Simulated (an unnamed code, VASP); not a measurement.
# GeSe in two plane-wave programs, part 2 of 2

Wanted: the spread between two codes on one cell, functional and k mesh. Of the first pair: The structure shown is the start of the unnamed-code relaxation below; VASP solves that cell, so the two are compared at the walk's first step.

VASP 6.6.1 and the unnamed code.

So far: Starting point; the unnamed code: relaxation, PBEsol with D3(BJ); VASP: single point, PBEsol with D3(BJ), start cell, pair 1.

**3. VASP: single point, PBEsol with D3(BJ), start cell, pair 1 (continued)**

Level of this step: PBEsol with D3(BJ); plane waves and PAW (Ge_d, Se) (VASP).

Numbers of over 12 decimals in the logs are rounded to 6 here.

OUTCAR, selected parts (step 3):

```text
ion  position               nearest neighbor table
   1  0.117  0.750  0.899-   6 2.58   8 2.59   8 2.59
   2  0.617  0.750  0.601-   5 2.58   7 2.59   7 2.59
   3  0.383  0.250  0.399-   8 2.58   6 2.59   6 2.59
   4  0.883  0.250  0.101-   7 2.58   5 2.59   5 2.59
   5  0.857  0.750  0.507-   2 2.58   4 2.59   4 2.59
   6  0.357  0.750  0.993-   1 2.58   3 2.59   3 2.59
   7  0.643  0.250  0.007-   4 2.58   2 2.59   2 2.59
   8  0.143  0.250  0.493-   3 2.58   1 2.59   1 2.59

  LATTYP: Found a simple orthorhombic cell.
 ALAT       =     3.8581290000
 B/A-ratio  =     1.0929981864
 C/A-ratio  =     2.7585622461

 Subroutine GETGRP returns: Found  8 space group operations
 (whereof  2 operations were pure point group operations)

The static configuration has the point symmetry S_2 .
 The point group associated with its full space group is D_2h.

 Found     75 irreducible k-points:

   k-points           NKPTS =     75   k-points in BZ     NKDIM =     75   number of bands    NBANDS=     49

   dimension x,y,z NGX =    70 NGY =   28 NGZ =   28
   dimension x,y,z NGXF=   140 NGYF=   56 NGZF=   56

   ENCUT  =  410.0 eV  30.13 Ry    5.49 a.u.  17.57  6.37  6.96*2*pi/ulx,y,z

   NELECT =      80.0000    total number of electrons

 k-points in reciprocal lattice and weights: Automatic mesh
   0.00000000  0.00000000  0.00000000       0.004
   0.25000000  0.00000000  0.00000000       0.008
   0.50000000  0.00000000  0.00000000       0.004
   0.00000000  0.12500000  0.00000000       0.008
   0.25000000  0.12500000  0.00000000       0.016
   0.50000000  0.12500000  0.00000000       0.008
   0.00000000  0.25000000  0.00000000       0.008
   0.25000000  0.25000000  0.00000000       0.016
   0.50000000  0.25000000  0.00000000       0.008
[...]
0.25000000  0.50000000  0.50000000       0.008
   0.50000000  0.50000000  0.50000000       0.004

 average (electrostatic) potential at core
       1 -74.1235       2 -74.1235       3 -74.1235       4 -74.1235       5 -53.3622
       6 -53.3622       7 -53.3622       8 -53.3622

 E-fermi :   5.1040

 k-point     1 :       0.0000    0.0000    0.0000
  band No.  band energies     occupation
    ...
     36       2.9708      2.00000
     37       3.3788      2.00000
     38       3.6081      2.00000
     39       3.9769      2.00000
     40       4.5157      2.00000
     41       5.2456      0.00000
     42       7.6024      0.00000
     43       7.6455      0.00000
     44       7.6464      0.00000
     45       7.9569      0.00000
    ...

 k-point     2 :       0.2500    0.0000    0.0000
  band No.  band energies     occupation
    ...
     36       2.8146      2.00000
     37       2.9153      2.00000
     38       3.2680      2.00000
     39       4.1278      2.00000
     40       4.4943      2.00000
     41       6.1493      0.00000
     42       7.2729      0.00000
     43       7.3715      0.00000
     44       7.8888      0.00000
     45       8.2447      0.00000
    ...

 k-point     3 :       0.5000    0.0000    0.0000
  band No.  band energies     occupation
    ...
     36       2.5487      2.00000
     37       2.9792      2.00000
     38       2.9792      2.00000
     39       4.3575      2.00000
     40       4.3575      2.00000
     41       7.1725      0.00000
     42       7.1725      0.00000
     43       7.4047      0.00000
     44       7.4047      0.00000
     45       8.5793      0.00000
    ...

 Edisp (eV)   -2.53855

  Total      -1.43958    -1.48609    -1.34892     0.00000     0.00000     0.00000
  in kB     -13.32034   -13.75069   -12.48146     0.00000     0.00000     0.00000
  external pressure =      -13.18 kB  Pullay stress =        0.00 kB

  energy-cutoff  :      410.00
  volume of cell :      173.15
      direct lattice vectors                 reciprocal lattice vectors
    10.642889000  0.000000000  0.000000000     0.093959450  0.000000000  0.000000000
     0.000000000  3.858129000  0.000000000     0.000000000  0.259192992  0.000000000
     0.000000000  0.000000000  4.216928000     0.000000000  0.000000000  0.237139453

 POSITION                                       TOTAL-FORCE (eV/Angst)
 -----------------------------------------------------------------------------------
      1.25001      2.89360      3.79038         0.099968      0.000000     -0.073834
      6.57145      2.89360      2.53502         0.099968     -0.000000      0.073834
      4.07144      0.96453      1.68191        -0.099968      0.000000     -0.073834
      9.39288      0.96453      0.42655        -0.099968      0.000000      0.073834
      9.11838      2.89360      2.13724        -0.053468      0.000000     -0.064241
      3.79694      2.89360      4.18815        -0.053468      0.000000      0.064241
      6.84595      0.96453      0.02878         0.053468      0.000000     -0.064241
      1.52451      0.96453      2.07969         0.053468      0.000000      0.064241
 -----------------------------------------------------------------------------------
    total drift:                                0.000266      0.000894     -0.000116

  FREE ENERGIE OF THE ION-ELECTRON SYSTEM (eV)
  ---------------------------------------------------
  free  energy   TOTEN  =       -39.5182516104 eV

  energy  without entropy=      -39.5182516104  energy(sigma->0) =      -39.51825161

 total charge
# of ion       s       p       d       tot
------------------------------------------
    1        1.309   0.803  10.031  12.143
    2        1.309   0.803  10.031  12.143
    3        1.309   0.803  10.031  12.143
    4        1.309   0.803  10.031  12.143
    5        1.478   2.300   0.038   3.815
    6        1.478   2.300   0.038   3.815
    7        1.478   2.300   0.038   3.815
    8        1.478   2.300   0.038   3.815
--------------------------------------------------
tot         11.147  12.412  40.273  63.833

[... 3 further parts left out ...]
```

The run ends at a pressure of -1.32 GPa, with forces up to 0.12 eV/Å.

**4. Side by side**

Known differences besides the potentials themselves: the data sets hold 120 valence electrons in the unnamed code (on its PAW soft_1 files) and 80 in VASP; the cutoff is 420 eV in the unnamed code and 410 eV in VASP; the unnamed code makes its cores anew for this functional, VASP keeps those of its PBE data sets. Total energies have different zeros and are not compared.

Forces (eV/Å; atoms numbered as in POSCAR):

```tsv
atom	unnamed code x, y, z	VASP x, y, z
Ge1	0.114, 0.000, -0.084	0.100, 0.000, -0.074
Ge2	0.114, 0.000, 0.084	0.100, 0.000, 0.074
Ge3	-0.114, 0.000, -0.084	-0.100, 0.000, -0.074
Ge4	-0.114, 0.000, 0.084	-0.100, 0.000, 0.074
Se5	-0.062, 0.000, -0.074	-0.053, 0.000, -0.064
Se6	-0.062, 0.000, 0.074	-0.053, 0.000, 0.064
Se7	0.062, 0.000, -0.074	0.053, 0.000, -0.064
Se8	0.062, 0.000, 0.074	0.053, 0.000, 0.064
```

The forces differ by 8.7 meV/Å r.m.s., which is 14.3 % of the r.m.s. force of 0.061 eV/Å (both taken over all components).

**5. The unnamed code: relaxation, PBEsol with D3(BJ)**

This run makes the geometry at which the two programs are then compared.

The structure compared here is the end of the unnamed-code relaxation.

This is the run of step 2 again, met here at its other cell.

**6. VASP: single point, PBEsol with D3(BJ), cell relaxed in part, pair 2**

The same cell, functional, mesh and smearing now go to VASP, with its own data sets.

INCAR

```
SYSTEM = GeSe
PREC = Accurate
ENCUT = 500
EDIFF = 1E-06
NELM = 120
ISMEAR = 0
SIGMA = 0.01
LREAL = .FALSE.
ALGO = Normal
GGA = PS
IVDW = 12
NBANDS = 49
LORBIT = 11
LWAVE = .FALSE.
LCHARG = .FALSE.
ISIF = 2
LASPH = .TRUE.
GGA_COMPAT = .FALSE.
EFERMI = MIDGAP
KPAR = 2
```

POSCAR

```
GeSe
1.0
   10.6427735416      0.0000000000      0.0000000000
    0.0000000000      3.8399383236      0.0000000000
    0.0000000000      0.0000000000      4.2369500950
Ge Se
4 4
Direct
    0.1193814142      0.7500000000      0.8961603815
    0.6193814142      0.7500000000      0.6038396185
    0.3806185858      0.2500000000      0.3961603815
    0.8806185858      0.2500000000      0.1038396185
    0.8566160944      0.7500000000      0.5050055742
    0.3566160944      0.7500000000      0.9949944258
    0.6433839056      0.2500000000      0.0050055742
    0.1433839056      0.2500000000      0.4949944258
```

KPOINTS

```
Automatic mesh
0
Gamma
4 8 8
0 0 0
```

The projector-augmented-wave data sets are Ge_d and Se (PBE family, release 64).

Run with:

```
$ mpirun -np 2 vasp_std
```

Output:

```text
[banner, memory and clock lines left out]
running    2 mpi-ranks, on    1 nodes
[...]
[... a notice as in an earlier step ...]

 LDA part: xc-table for (Slater+PW92), standard interpolation
 POSCAR, INCAR and KPOINTS ok, starting setup
[...]
entering main loop
       N       E                     dE             d eps       ncg     rms          rms(c)
DAV:   1     0.904131831589E+03    0.90413E+03   -0.35437E+04  9227   0.348E+03
DAV:   2     0.144263421339E+03   -0.75987E+03   -0.72921E+03  7358   0.962E+02
DAV:   3    -0.228332868163E+02   -0.16710E+03   -0.15893E+03  8400   0.228E+02
DAV:   4    -0.368810140815E+02   -0.14048E+02   -0.13744E+02  8912   0.714E+01
[...]
DAV:  11    -0.369832019907E+02   -0.86102E-05   -0.30775E-05  9672   0.387E-02    0.914E-03
DAV:  12    -0.369831989824E+02    0.30083E-05   -0.99057E-06  8538   0.214E-02    0.311E-03
DAV:  13    -0.369831989238E+02    0.58617E-07   -0.12314E-06  5712   0.831E-03
   1 F= -.39528720E+02 E0= -.39528720E+02  d E =-.101755-134
```

From OUTCAR (step 6):

```text
 Edisp (eV)   -2.54552

  Total      -0.32982    -0.33379    -0.34527     0.00000    -0.00000     0.00000
  in kB      -3.05176    -3.08855    -3.19476     0.00000    -0.00000     0.00000
  external pressure =       -3.11 kB  Pullay stress =        0.00 kB

 POSITION                                       TOTAL-FORCE (eV/Angst)
 -----------------------------------------------------------------------------------
      1.27055      2.87995      3.79699        -0.013590      0.000000      0.012904
      6.59194      2.87995      2.55844        -0.013590      0.000000     -0.012904
      4.05084      0.95998      1.67851         0.013590      0.000000      0.012904
      9.37222      0.95998      0.43996         0.013590      0.000000     -0.012904
      9.11677      2.87995      2.13968         0.010203     -0.000000      0.010989
      3.79538      2.87995      4.21574         0.010203     -0.000000     -0.010989
      6.84739      0.95998      0.02121        -0.010203      0.000000      0.010989
      1.52600      0.95998      2.09727        -0.010203      0.000000     -0.010989
 -----------------------------------------------------------------------------------
    total drift:                               -0.000000      0.000000      0.000000

  FREE ENERGIE OF THE ION-ELECTRON SYSTEM (eV)
  ---------------------------------------------------
  free  energy   TOTEN  =       -39.5287203577 eV

  energy  without entropy=      -39.5287203577  energy(sigma->0) =      -39.52872036

[... 1 part as in an earlier step ...]

[... 2 further parts left out ...]
[key lines of the parts left out:]
E-fermi :   5.1363
```

The run ends at a pressure of -0.31 GPa, with forces up to 0.019 eV/Å.

**7. Comparison**

What differs besides the data sets and the points named for the pairs above, as far as they apply: the data sets hold 120 valence electrons in the unnamed code (on its PAW soft_1 files) and 80 in VASP; the cutoff is 420 eV in the unnamed code and 500 eV in VASP; the unnamed code's pressure holds a Pulay correction, VASP's none. Total energies have different zeros and are not compared.

Compared:

```tsv
quantity	unnamed code	VASP	difference
pressure (GPa)	-0.38	-0.31	-0.07
gap on the k mesh (eV)	0.356	0.347	+0.009
```

The largest component of a force difference here is 14 meV/Å. A gap on the mesh is an upper bound, since the band edges may lie between its points.

**8. Results**

```yaml
r_m_s_force_difference_single_point_pbesol_with_d3_bj_start_cell_pair_1: 8.7 meV/Å
difference_in_gap_on_the_k_mesh_single_point_pbesol_with_d3_bj_cell_relaxed_in_part_pair_2: 0.0090 eV
r_m_s_force_difference_single_point_pbesol_with_d3_bj_cell_relaxed_in_part_pair_2: 9.8 meV/Å
```

What this shows: The r.m.s. force difference is 9.8 meV/Å (single point, PBEsol with D3(BJ), cell relaxed in part, pair 2), within the 12 meV/Å picked in this series as the mark of a large difference. The data sets hold unlike numbers of valence electrons (120 in the unnamed code and 80 in VASP), so part of the differences may come from the potentials. Such differences can come from data sets, numerical settings and the points named under the comparisons, not from the functional's error against experiment.

[Lines on the potential files, build, host, timing and source positions are cut from VASP's logs without a mark.]

[Logs are printed without paths, hosts, clocks, repeated set-up lines and the standing remarks that a program may print on its own settings, such as how far it seeks lower states.]

[Hosts, paths, dates, database ids (printed as entryN), source tags and the programs' standing remarks are cut or masked in the printed files.]

[VASP runs that did not converge can be left out without a line of their own.]
